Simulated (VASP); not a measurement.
# VSe2 (P-3m1) in VASP: single point with PBE+D3(BJ)

Aim: the single point of VSe2 with PBE+D3(BJ).

All numbers are computed with VASP 6.6.1; they aren't measurements. Logs are shortened: lines on timing, memory, paths and dates and some standing lists are left out, and cuts for length are marked.

### Step 1. The structure

It takes space group P-3m1 (No. 164, trigonal). Conventional cell: a = 3.299 Å, b = 3.299 Å, c = 5.987 Å, α = 90.00°, β = 90.00°, γ = 120.00°. V (site symmetry -3m) has 6 Se at 2.47 Å as nearest neighbours. Se (site symmetry 3m) is surrounded by 3 V at 2.47 Å.

### Step 2. Single point, PBE+D3(BJ), collinear spin, typed start

Input file INCAR:

```
PREC     = Accurate       # precision mode
ENCUT    = 520            # plane-wave cutoff, eV
EDIFF    = 1E-6           # SCF threshold, eV
ISMEAR   = 0              # smearing method
SIGMA    = 0.05           # smearing width, eV
LREAL    = False          # projectors in reciprocal space
LASPH    = True           # aspherical terms in the spheres
NELM     = 150            # most SCF steps
ALGO     = Normal         # electronic algorithm
ISIF     = 2              # what is computed and relaxed
LWAVE    = False          # write WAVECAR
LCHARG   = True           # write CHGCAR
ISPIN    = 2              # spin polarisation
MAGMOM   = 1 0 0          # initial moments
LORBIT   = 11             # projections on sites
LMAXMIX  = 4              # l up to which the mixer works
GGA      = PE             # functional
IVDW     = 12             # dispersion correction
LELF     = True           # ELF
LVHAR    = True         
NBANDS   = 24             # bands
```

Input file KPOINTS:

```
Automatic mesh
0
Gamma
  12 12 6
```

Input file POSCAR:

```
VSe2
1.0
    3.2986289700      0.0000000000      0.0000000000
   -1.6493144850      2.8566964857      0.0000000000
    0.0000000000      0.0000000000      5.9866627931
V Se
1 2
Direct
    0.0000000000      0.0000000000      0.0000000000
    0.3333333333      0.6666666667      0.2625563401
    0.6666666667      0.3333333333      0.7374436599
```

Potentials or basis: VASP PAW PBE potentials, release 64 (V_sv, Se).

Started as:

```bash
cat potpaw_PBE.64/V_sv/POTCAR potpaw_PBE.64/Se/POTCAR > POTCAR
mpirun -np 1 vasp_std > vasp.out
```

OUTCAR:

```text
PREC = Accurate
   ENCUT = 520
   EDIFF = 1E-6
   ISMEAR = 0
   LREAL = False
   LASPH = True
   NELM = 150
   ISIF = 2
   ISPIN = 2
   LORBIT = 11
   GGA = PE
   IVDW = 12
 IVDW          = 12

 ion  position               nearest neighbor table
   1  0.000  0.000  0.000-   2 2.47   3 2.47   3 2.47   2 2.47   3 2.47   2 2.47
   2  0.333  0.667  0.263-   1 2.47   1 2.47   1 2.47
   3  0.667  0.333  0.737-   1 2.47   1 2.47   1 2.47

  LATTYP: Found a hexagonal cell.
 ALAT       =     3.2986289700
 C/A-ratio  =     1.8148942629

  Lattice vectors:

 A1 = (   3.2986289700,   0.0000000000,   0.0000000000)
 A2 = (  -1.6493144850,   2.8566964857,   0.0000000000)
 A3 = (   0.0000000000,   0.0000000000,   5.9866627931)

Analysis of symmetry for initial positions (statically):
=====================================================================
 Subroutine PRICEL returns:
 Original cell was already a primitive cell.

 Routine SETGRP: Setting up the symmetry group for a
 hexagonal supercell.

 Subroutine GETGRP returns: Found 12 space group operations
 (whereof 12 operations were pure point group operations)
 out of a pool of 24 trial point group operations.

The static configuration has the point symmetry D_3d.

Analysis of symmetry for dynamics (positions and initial velocities):
=====================================================================
 Subroutine PRICEL returns:
 Original cell was already a primitive cell.

 Routine SETGRP: Setting up the symmetry group for a
 hexagonal supercell.

 Subroutine GETGRP returns: Found 12 space group operations
 (whereof 12 operations were pure point group operations)
 out of a pool of 24 trial point group operations.

The dynamic configuration has the point symmetry D_3d.

Analysis of structural, dynamic, and magnetic symmetry:
=====================================================================
 Subroutine PRICEL returns:
 Original cell was already a primitive cell.

 Routine SETGRP: Setting up the symmetry group for a
 hexagonal supercell.

 Subroutine GETGRP returns: Found 12 space group operations
 (whereof 12 operations were pure point group operations)
 out of a pool of 24 trial point group operations.

The overall configuration has the point symmetry D_3d.

 Subroutine INISYM returns: Found 12 space group operations
 (whereof 12 operations are pure point group operations),
 and found     1 'primitive' translations

----------------------------------------------------------------------------------------

                                     Primitive cell

  volume of cell :      56.4134

  direct lattice vectors                    reciprocal lattice vectors
     3.298628970  0.000000000  0.000000000     0.303156253  0.175027345  0.000000000
    -1.649314485  2.856696486  0.000000000     0.000000000  0.350054689  0.000000000
     0.000000000  0.000000000  5.986662793     0.000000000  0.000000000  0.167037970

  length of vectors
     3.298628970  3.298628970  5.986662793     0.350054689  0.350054689  0.167037970

  position of ions in fractional coordinates (direct lattice)
     0.000000000  0.000000000  0.000000000
     0.333333333  0.666666667  0.262556340
     0.666666667  0.333333333  0.737443660

  ion indices of the primitive-cell ions
   primitive index   ion index
                 1           1
                 2           2
                 3           3

----------------------------------------------------------------------------------------

 KPOINTS: Automatic mesh

Automatic generation of k-mesh.
 Grid dimensions read from file:
 generate k-points for:   12   12    6

 Generating k-lattice:

  Cartesian coordinates                     Fractional coordinates (reciprocal lattice)
     0.025263021  0.014585612  0.000000000     0.083333333  0.000000000  0.000000000
     0.000000000  0.029171224  0.000000000     0.000000000  0.083333333  0.000000000
     0.000000000  0.000000000  0.027839662     0.000000000  0.000000000  0.166666667

  Length of vectors
     0.029171224  0.029171224  0.027839662

  Shift w.r.t. Gamma in fractional coordinates (k-lattice)
     0.000000000  0.000000000  0.000000000

 Subroutine IBZKPT returns following result:
 ===========================================

 Found    100 irreducible k-points:

 Following reciprocal coordinates:
            Coordinates               Weight
  0.000000  0.000000  0.000000      1.000000
  0.083333  0.000000  0.000000      6.000000
  0.166667 -0.000000  0.000000      6.000000
  0.250000 -0.000000  0.000000      6.000000
  0.333333  0.000000  0.000000      6.000000
  0.416667  0.000000  0.000000      6.000000
[... 16 lines left out ...]
  0.166667 -0.000000  0.166667      6.000000
  0.000000  0.166667  0.166667      6.000000
 [... further k-points ...]
   k-points           NKPTS =    100   k-points in BZ     NKDIM =    100   number of bands    NBANDS=     24
   number of dos      NEDOS =    301   number of ions     NIONS =      3
   total plane-waves  NPLWV =  37632
   dimension x,y,z NGX =    28 NGY =   28 NGZ =   48
   dimension x,y,z NGXF=    56 NGYF=   56 NGZF=   96
   ions per type =               1   2
   NGX,Y,Z   is equivalent  to a cutoff of  14.11, 14.11, 13.33 a.u.
   NGXF,Y,Z  is equivalent  to a cutoff of  28.22, 28.22, 26.66 a.u.
 SYSTEM =  unknown system
   PREC   = accura    normal or accurate (medium, high low for compatibility)
   ISTART =      0    job   : 0-new  1-cont  2-samecut
   ICHARG =      2    charge: 1-file 2-atom 10-const
   ISPIN  =      2    spin polarized calculation?
   LNONCOLLINEAR =      F non collinear calculations
   LSORBIT =      F    spin-orbit coupling
   LASPH  =      T    aspherical Exc in radial PAW
   ENCUT  =  520.0 eV  38.22 Ry    6.18 a.u.   6.13  6.13 11.13*2*pi/ulx,y,z
   NELM   =    150;   NELMIN=  2; NELMDL= -5     # of ELM steps
   EDIFF  = 0.1E-05   stopping-criterion for ELM
   LREAL  =      F    real-space projection
   EDIFFG = 0.1E-04   stopping-criterion for IOM
   NSW    =      0    number of steps for IOM
   IBRION =     -1    ionic relax: 0-MD 1-quasi-New 2-CG
   NFREE  =      0    steps in history (QN), initial steepest desc. (CG)
   ISIF   =      2    stress and relaxation
   ISYM   =      2    0-nonsym 1-usesym 2-fastsym
   POTIM  = 0.5000    time-step for ionic-motion
   TEBEG  =    0.0;   TEEND  =   0.0 temperature during run
   PSTRESS=    0.0 pullay stress
   NELECT =      25.0000    total number of electrons
   NUPDOWN=      -1.0000    fix difference up-down
   EMIN   =  10.00;   EMAX   =-10.00  energy-range for DOS
   EFERMI =   0.00;   METHOD = LEGACY
   ISMEAR =     0;   SIGMA  =   0.05  broadening in eV -4-tet -1-fermi 0-gaus
   EFERMI_NEDOS =   21; number of points for ismear=-14 and -15
   IALGO  =     38    algorithm
   IMIX   =      4    mixing-type and parameters
     AMIX     =   0.40;   BMIX     =  1.00
     AMIX_MAG =   1.60;   BMIX_MAG =  1.00
  volume/ion in A,a.u.               =      18.80       126.90
  Fermi-wavevector in a.u.,A,eV,Ry     =   1.248133  2.358629 21.195630  1.557835
  Thomas-Fermi vector in A             =   2.382233
   LORBIT       =     11    0 simple, 1 ext, 2 COOP (PROOUT), +10 PAW based schemes
   GGA     = PE    functional components
   LHFCALC =     F    Hartree Fock is set to
   AEXX    =    0.0000 exact exchange contribution
   IVDW    =    12    specifies the selected vdW correction
   LEPSILON=     F    determine dielectric tensor
   LRPA    =     F    only Hartree local field effects (RPA)
 spin polarized calculation
 Gauss-broadening in eV      SIGMA  =   0.05
  energy-cutoff  :      520.00
  volume of cell :       56.41
 maximum number of plane-waves:      1536
 NGX is ok and might be reduce to    28
   NGX = 13   NGY = 13   NGZ = 23

 number of electron      25.0000002 magnetization       0.4920069

 Free energy of the ion-electron system (eV)
  ---------------------------------------------------
  ext. energy  EPLUGINS =         0.00000000
  ---------------------------------------------------
  free energy    TOTEN  =       -18.00327763 eV

  energy without entropy =      -18.00092470  energy(sigma->0) =      -18.00210117

 E-fermi :   6.1336     XC(G=0): -10.7270

 val. band max:        6.1328614350   @ k =  -0.0833   0.5000   0.1667
 cond. band min:       6.1355670141   @ k =   0.0833   0.0000   0.5000
 fundamental gap:      0.0027055791
 Fermi energy:         6.1335637893

 spin component 1

 k-point     1 :       0.0000    0.0000    0.0000
  band No.  band energies     occupation
      1     -58.7789      1.00000
      2     -32.6240      1.00000
      3     -32.6240      1.00000
      4     -32.5719      1.00000
      5      -8.7939      1.00000
      6      -7.2127      1.00000
[... 16 lines left out ...]
     23      18.7413      0.00000
     24      18.7413      0.00000
[... 598 lines left out ...]
      2     -32.6486      1.00000
      3     -32.6298      1.00000
      4     -32.5668      1.00000
      5      -8.3451      1.00000
      6      -7.1256      1.00000
[... 16 lines left out ...]
     23      17.6708      0.00000
     24      17.8853      0.00000

 [... further k-points ...]

 spin component 2

 k-point     1 :       0.0000    0.0000    0.0000
  band No.  band energies     occupation
      1     -58.2753      1.00000
      2     -32.1317      1.00000
      3     -32.1317      1.00000
      4     -32.0599      1.00000
      5      -8.8013      1.00000
      6      -7.2377      1.00000
[... 16 lines left out ...]
     23      18.7979      0.00000
     24      18.7979      0.00000
[... 598 lines left out ...]
      2     -32.1570      1.00000
      3     -32.1376      1.00000
      4     -32.0546      1.00000
      5      -8.3545      1.00000
      6      -7.1491      1.00000
[... 16 lines left out ...]
     23      17.7443      0.00000
     24      17.9555      0.00000

 [... further k-points ...]

------------------------ aborting loop because EDIFF is reached ----------------------------------------

 Edisp (eV)   -1.40377

 E8    (eV) :    -0.6025

  FORCE on cell =-STRESS in cart. coord.  units (eV):
  Direction    XX          YY          ZZ          XY          YZ          ZX
  --------------------------------------------------------------------------------------
  -------------------------------------------------------------------------------------
  Total       0.06375     0.06375     0.08038     0.00000    -0.00000     0.00000
  in kB       1.81057     1.81057     2.28273     0.00000    -0.00000     0.00000
  external pressure =        1.97 kB  Pullay stress =        0.00 kB

 VOLUME and BASIS-vectors are now :
 -----------------------------------------------------------------------------
  energy-cutoff  :      520.00
  volume of cell :       56.41
      direct lattice vectors                 reciprocal lattice vectors
     3.298628970  0.000000000  0.000000000     0.303156253  0.175027345  0.000000000
    -1.649314485  2.856696486  0.000000000     0.000000000  0.350054689  0.000000000
     0.000000000  0.000000000  5.986662793     0.000000000  0.000000000  0.167037970

 POSITION                                       TOTAL-FORCE (eV/Angst)
 -----------------------------------------------------------------------------------
      0.00000      0.00000      0.00000         0.000000      0.000000      0.000000
     -0.00000      1.90446      1.57184         0.000000     -0.000000      0.025363
      1.64931      0.95223      4.41483        -0.000000      0.000000     -0.025363
 -----------------------------------------------------------------------------------
    total drift:                                0.000000      0.000000      0.000000

  FREE ENERGIE OF THE ION-ELECTRON SYSTEM (eV)
  ---------------------------------------------------
  free  energy   TOTEN  =       -19.4070467775 eV

  energy  without entropy=      -19.4046938423  energy(sigma->0) =      -19.40587031

 total charge

# of ion       s       p       d       tot
------------------------------------------
    1        2.242   6.221   3.065  11.527
    2        1.484   2.323   0.056   3.863
    3        1.484   2.323   0.056   3.863
--------------------------------------------------
tot          5.209  10.867   3.178  19.254

 magnetization (x)

# of ion       s       p       d       tot
------------------------------------------
    1        0.007   0.004   0.494   0.505
    2        0.000  -0.030   0.003  -0.027
    3        0.000  -0.030   0.003  -0.027
--------------------------------------------------
tot          0.007  -0.055   0.500   0.452
```

It took 3.4 min on 1 thread of AMD EPYC 9R45 (Zen 5), shared host; peak memory 0.34 GiB.

Results:

```yaml
Free_energy: -19.4070 eV
Pressure: 0.2 GPa
Largest_force: 0.025 eV/Å
Band_gap_on_the_k_mesh: none (metal or under the smearing width)
Net_moment: 0.49 μB per cell
Site_moments: V +0.51; Se -0.03 μB
Valence_electrons_inside_the_program's_atomic_spheres: V 11.53; Se 3.86
Dispersion_energy_per_atom: -0.468 eV
```

Forces in eV/Å, atoms in the order of the input:
```
V    0.000  0.000  0.000
Se   0.000  0.000  0.025
Se   0.000  0.000 -0.025
```

Caveat: pairwise dispersion overbinds metals, which lowers pressure and volume. With open d or f shells a metallic result of PBE can be an artefact of self-interaction; +U or a hybrid may open a gap.
